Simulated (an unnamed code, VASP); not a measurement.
# Cross-check of CaF2 (Fluorite) between VASP and the unnamed code, part 2 of 2

Wanted: the spread between two codes on one cell, functional and k mesh.

VASP 6.6.1 and the unnamed code.

So far. Step 4 (Comparison): The walks stopped with 0.01 GPa left in the unnamed code and 0.01 GPa in VASP; each walk ends within a tolerance, so the volume difference is uncertain by about these residues over the bulk modulus, most in soft cells.

## 5. VASP: band structure, HSE06

Level of this step: HSE06; plane waves and PAW (Ca_sv, F) (VASP).

Levels along a path test the potential and the projectors away from the mesh points. The cell compared in this pair holds 41.01 Å³, against 40.74 Å³ for the pair before.

The run reads the wave functions of an earlier VASP run, which isn't shown here.

File INCAR:

```
SYSTEM = CaF2
PREC = Accurate
ENCUT = 520
EDIFF = 1E-06
NELM = 100
ISMEAR = 0
SIGMA = 0.05
LREAL = .FALSE.
ALGO = Normal
LHFCALC = .TRUE.
AEXX = 0.25
GGA = PE
HFSCREEN = 0.2
LASPH = .TRUE.
NBANDS = 18
PRECFOCK = Fast
LORBIT = 11
LWAVE = .FALSE.
LCHARG = .FALSE.
KPAR = 2
```

File POSCAR:

```
CaF2
1.0
    0.0000000000      2.7369642867      2.7369642867
    2.7369642867      0.0000000000      2.7369642867
    2.7369642867      2.7369642867      0.0000000000
Ca F
1 2
Direct
    0.0000000000      0.0000000000      0.0000000000
    0.2500000000      0.2500000000      0.2500000000
    0.7500000000      0.7500000000      0.7500000000
```

File KPOINTS:

```
Automatic mesh
0
Gamma
4 4 4
0 0 0
```

File KPOINTS_OPT:

```
Line mode
6
Line-mode
Reciprocal
  0.00000000   0.00000000   0.00000000 GAMMA
  0.50000000   0.00000000   0.50000000 X

  0.50000000   0.00000000   0.50000000 X
  0.50000000   0.25000000   0.75000000 W

  0.50000000   0.25000000   0.75000000 W
  0.37500000   0.37500000   0.75000000 K

  0.37500000   0.37500000   0.75000000 K
  0.00000000   0.00000000   0.00000000 GAMMA

  0.00000000   0.00000000   0.00000000 GAMMA
  0.50000000   0.50000000   0.50000000 L

  0.50000000   0.50000000   0.50000000 L
  0.62500000   0.25000000   0.62500000 U

  0.62500000   0.25000000   0.62500000 U
  0.50000000   0.25000000   0.75000000 W

  0.50000000   0.25000000   0.75000000 W
  0.50000000   0.50000000   0.50000000 L

  0.50000000   0.50000000   0.50000000 L
  0.37500000   0.37500000   0.75000000 K

  0.62500000   0.25000000   0.62500000 U
  0.50000000   0.00000000   0.50000000 X
```

The projector-augmented-wave data sets are Ca_sv and F (PBE family, release 64).

Started as:

```sh
mpirun -np 2 vasp_std
```

Numbers of over 12 decimals in the logs are rounded to 6 here.

What it wrote:

```text
[banner, memory and clock lines left out]
running    2 mpi-ranks, on    1 nodes
[...]
LDA part: xc-table for (Slater+PW92), standard interpolation
 found WAVECAR, reading the header
 POSCAR, INCAR and KPOINTS ok, starting setup
[...]
reading WAVECAR
 the WAVECAR file was read successfully
 initial charge from wavefunction
 entering main loop
       N       E                     dE             d eps       ncg     rms          rms(c)
DAV:   1    -0.206338614845E+02   -0.20634E+02   -0.48600E-01   328   0.763E+00    0.660E-01
DAV:   2    -0.206266775496E+02    0.71839E-02   -0.45077E-02   304   0.231E+00    0.322E-01
DAV:   3    -0.206249601553E+02    0.17174E-02   -0.99284E-03   334   0.845E-01    0.241E-01
DAV:   4    -0.206245500997E+02    0.41006E-03   -0.63182E-04   404   0.229E-01    0.147E-01
[...]
DAV:   8    -0.206242324220E+02    0.63187E-05   -0.37146E-06   348   0.201E-02    0.146E-02
DAV:   9    -0.206242308448E+02    0.15772E-05   -0.11112E-06   258   0.122E-02    0.877E-03
DAV:  10    -0.206242305639E+02    0.28096E-06   -0.54521E-07   250   0.793E-03
   1 F= -.20624231E+02 E0= -.20624231E+02  d E =-.285024E-25
 Start KPOINTS_OPT (optional k-point list driver)
k-point batch [1-8\60]
       N       E                     dE             ncg
DAV:   1    -0.644463742246E+03   -0.55017E+04      288
DAV:   2    -0.259390036906E+04   -0.19494E+04      316
DAV:   3    -0.274098440161E+04   -0.14708E+03      334
DAV:   4    -0.274663714354E+04   -0.56527E+01      414
DAV:   5    -0.274675847690E+04   -0.12133E+00      360
DAV:   6    -0.274676126989E+04   -0.27930E-02      440
DAV:   7    -0.274676136109E+04   -0.91202E-04      384
DAV:   8    -0.274676136247E+04   -0.13793E-05      370
DAV:   9    -0.274676136253E+04   -0.65051E-07      198
[...]
k-point batch [57-60\60]
       N       E                     dE             ncg
DAV:   1     0.313574970332E+04   -0.39289E+04      144
DAV:   2     0.214965952253E+04   -0.98609E+03      176
DAV:   3     0.207547433634E+04   -0.74185E+02      152
DAV:   4     0.207321790975E+04   -0.22564E+01      218
DAV:   5     0.207316056899E+04   -0.57341E-01      216
DAV:   6     0.207315931943E+04   -0.12496E-02      224
DAV:   7     0.207315927203E+04   -0.47401E-04      216
DAV:   8     0.207315927081E+04   -0.12167E-05      200
DAV:   9     0.207315927074E+04   -0.75624E-07      104
```

Parts of OUTCAR (step 5):

```text
 POSITION                                       TOTAL-FORCE (eV/Angst)
 -----------------------------------------------------------------------------------
      0.00000      0.00000      0.00000         0.000000      0.000000      0.000000
      1.36848      1.36848      1.36848        -0.000000     -0.000000     -0.000000
      4.10545      4.10545      4.10545         0.000000     -0.000000      0.000000
 -----------------------------------------------------------------------------------
    total drift:                                0.000000      0.000000      0.000000

  FREE ENERGIE OF THE ION-ELECTRON SYSTEM (eV)
  ---------------------------------------------------
  free  energy   TOTEN  =       -20.6242305639 eV

  energy  without entropy=      -20.6242305639  energy(sigma->0) =      -20.62423056

[... 3 further parts left out ...]
[key lines of the parts left out:]
E-fermi :  -2.2585
```

## 6. The unnamed code: band structure, HSE06

The same cell, functional, mesh and smearing now go to the unnamed code, which takes its cutoff from its data sets.

The cell is taken from a series of VASP runs on this material, whose earlier steps may have relaxed, scaled or displaced it; both programs get it as it stands.

File input.yaml:

```yaml
crystal:
  lattice:
    - [0.0, 2.7369642867, 2.7369642867]
    - [2.7369642867, 0.0, 2.7369642867]
    - [2.7369642867, 2.7369642867, 0.0]
  atoms:
    - { symbol: Ca, position: [0.0, 0.0, 0.0] }
    - { symbol: F, position: [0.25, 0.25, 0.25] }
    - { symbol: F, position: [0.75, 0.75, 0.75] }
hamiltonian:
  xc: { exchange: pbe, correlation: pbe, exx: { coeff: 0.25, omega: 0.2 } }
  pseudopotentials: { kind: paw }
kpoints:
  mp_grid: { grid: [4, 4, 4] }
  band_path:
    path:
      - [0.0, 0.0, 0.0]
      - [0.5, 0.0, 0.5]
      - [0.5, 0.2, 0.7]
      - [0.4, 0.35, 0.75]
      - [0.15, 0.15, 0.3]
      - [0.2, 0.2, 0.2]
      - [0.55, 0.4, 0.55]
      - [0.6, 0.25, 0.65]
      - [0.5, 0.25, 0.75]
      - [0.5, 0.5, 0.5]
      - [0.375, 0.375, 0.75]
      - [0.5, 0.0, 0.5]
    npoints: 1
scf:
  occupations: { method: gaussian, width: 0.05 }
  n_extra_bands: 7
output:
  forces: true
  stress: true
  eigenvalues: true
```

Started as:

```sh
dft run input.yaml --threads 4 --pin off --max-ram 9216MiB --backend cpu --events-out ev --progress --plain --runs-dir out
```

What it wrote:

```text
[...]
--- Band table (eV; the first three rows and the last of 8) ---
  k-point 0: bands = [... 8 lower, -0.5297, 1.3735, 1.3735, 1.3735, 10.9925, 13.4464, 13.4464, 15.6861, ... 3 higher]
  k-point 1: bands = [... 8 lower, -0.0941, 0.8140, 1.1131, 1.1131, 12.3374, 13.5533, 13.5533, 15.2386, ... 3 higher]
  k-point 2: bands = [... 8 lower, 0.3067, 0.3668, 0.7595, 0.7595, 13.6660, 13.6660, 14.0364, 14.4488, ... 3 higher]
  k-point 7: bands = [... 8 lower, 0.5563, 0.5563, 1.3687, 1.5450, 12.4520, 14.0900, 14.2460, 14.2460, ... 3 higher]
[key lines of the parts left out:]
Free energy (F): -3440.374858 eV
Fermi energy:    6.316087 eV
P = ⅓ Tr σ = -0.2859 GPa (-2.859 kbar)
```

Wall time 12 s (4 threads of Arm Neoverse V1, shared host); peak memory 0.52 GiB; 42 s of CPU time.

## 7. Side by side

What differs besides the data sets and the points named for the pairs above, as far as they apply: exact exchange at q = 0 is treated differently, which shows on coarse meshes; VASP keeps PBE cores, the unnamed code makes them for the functional; VASP takes a coarser grid for exact exchange (PRECFOCK = Fast). Total energies have different zeros and are not compared.

Both answers:

| quantity | unnamed code | VASP | difference |
| --- | --- | --- | --- |
| gap over the path points (eV) | 9.353 | 9.324 | +0.029 |

Levels at points of the path, from each program's valence-band top (eV; 4 filled, then empty):

```csv
k (reciprocal lattice),unnamed code,VASP
0.000 0.000 0.000,-2.17 -0.27 -0.27 -0.27 9.35 11.81 11.81,-2.18 -0.27 -0.27 -0.27 9.32 11.81 11.81
0.500 0.000 0.500,-1.73 -0.36 -0.36 0.00 10.46 12.18 12.86,-1.73 -0.36 -0.36 0.00 10.46 12.18 12.87
0.500 0.200 0.700,-1.29 -0.87 -0.28 -0.08 10.77 12.45 12.50,-1.29 -0.87 -0.29 -0.08 10.77 12.45 12.50
0.400 0.350 0.750,-1.52 -0.69 -0.42 -0.10 10.75 12.38 12.52,-1.52 -0.69 -0.42 -0.10 10.74 12.38 12.52
0.150 0.150 0.300,-1.63 -0.95 -0.66 -0.24 10.63 11.84 11.99,-1.64 -0.96 -0.66 -0.24 10.61 11.84 11.99
0.200 0.200 0.200,-1.87 -0.67 -0.44 -0.44 10.29 11.88 11.88,-1.87 -0.67 -0.44 -0.44 10.26 11.88 11.88
0.550 0.400 0.550,-1.51 -0.86 -0.85 -0.55 11.39 12.14 12.46,-1.52 -0.86 -0.85 -0.56 11.39 12.14 12.46
0.600 0.250 0.650,-1.52 -0.69 -0.42 -0.10 10.75 12.38 12.52,-1.52 -0.69 -0.42 -0.10 10.74 12.38 12.52
0.500 0.250 0.750,-1.08 -1.08 -0.27 -0.09 10.81 12.45 12.61,-1.09 -1.09 -0.28 -0.10 10.81 12.46 12.61
0.500 0.500 0.500,-1.33 -1.27 -0.88 -0.88 12.03 12.03 12.40,-1.34 -1.27 -0.88 -0.88 12.03 12.03 12.40
```

Among the levels compared at these points, filled levels agree within 8 meV and empty ones within 30 meV.

## 8. Results

| Property | Result |
| --- | --- |
| difference in volume (relaxation of cell and atoms, PBE with D3(BJ)) | -0.25 % |
| difference in gap over the path points (band structure, HSE06) | 0.029 eV |

The difference in gap over the path points is 0.029 eV (band structure, HSE06), within the 0.08 eV picked in this series as the mark of a large difference. How closely two codes agree says nothing of how well the functional describes the real material.

[Lines on the potential files, build, host, timing and source positions are cut from VASP's logs without a mark.]

[Logs are printed without paths, hosts, clocks, repeated set-up lines and the standing remarks that a program may print on its own settings, such as how far it seeks lower states.]

[Hosts, paths, dates, database ids (printed as entryN), source tags and the programs' standing remarks are cut or masked in the printed files.]
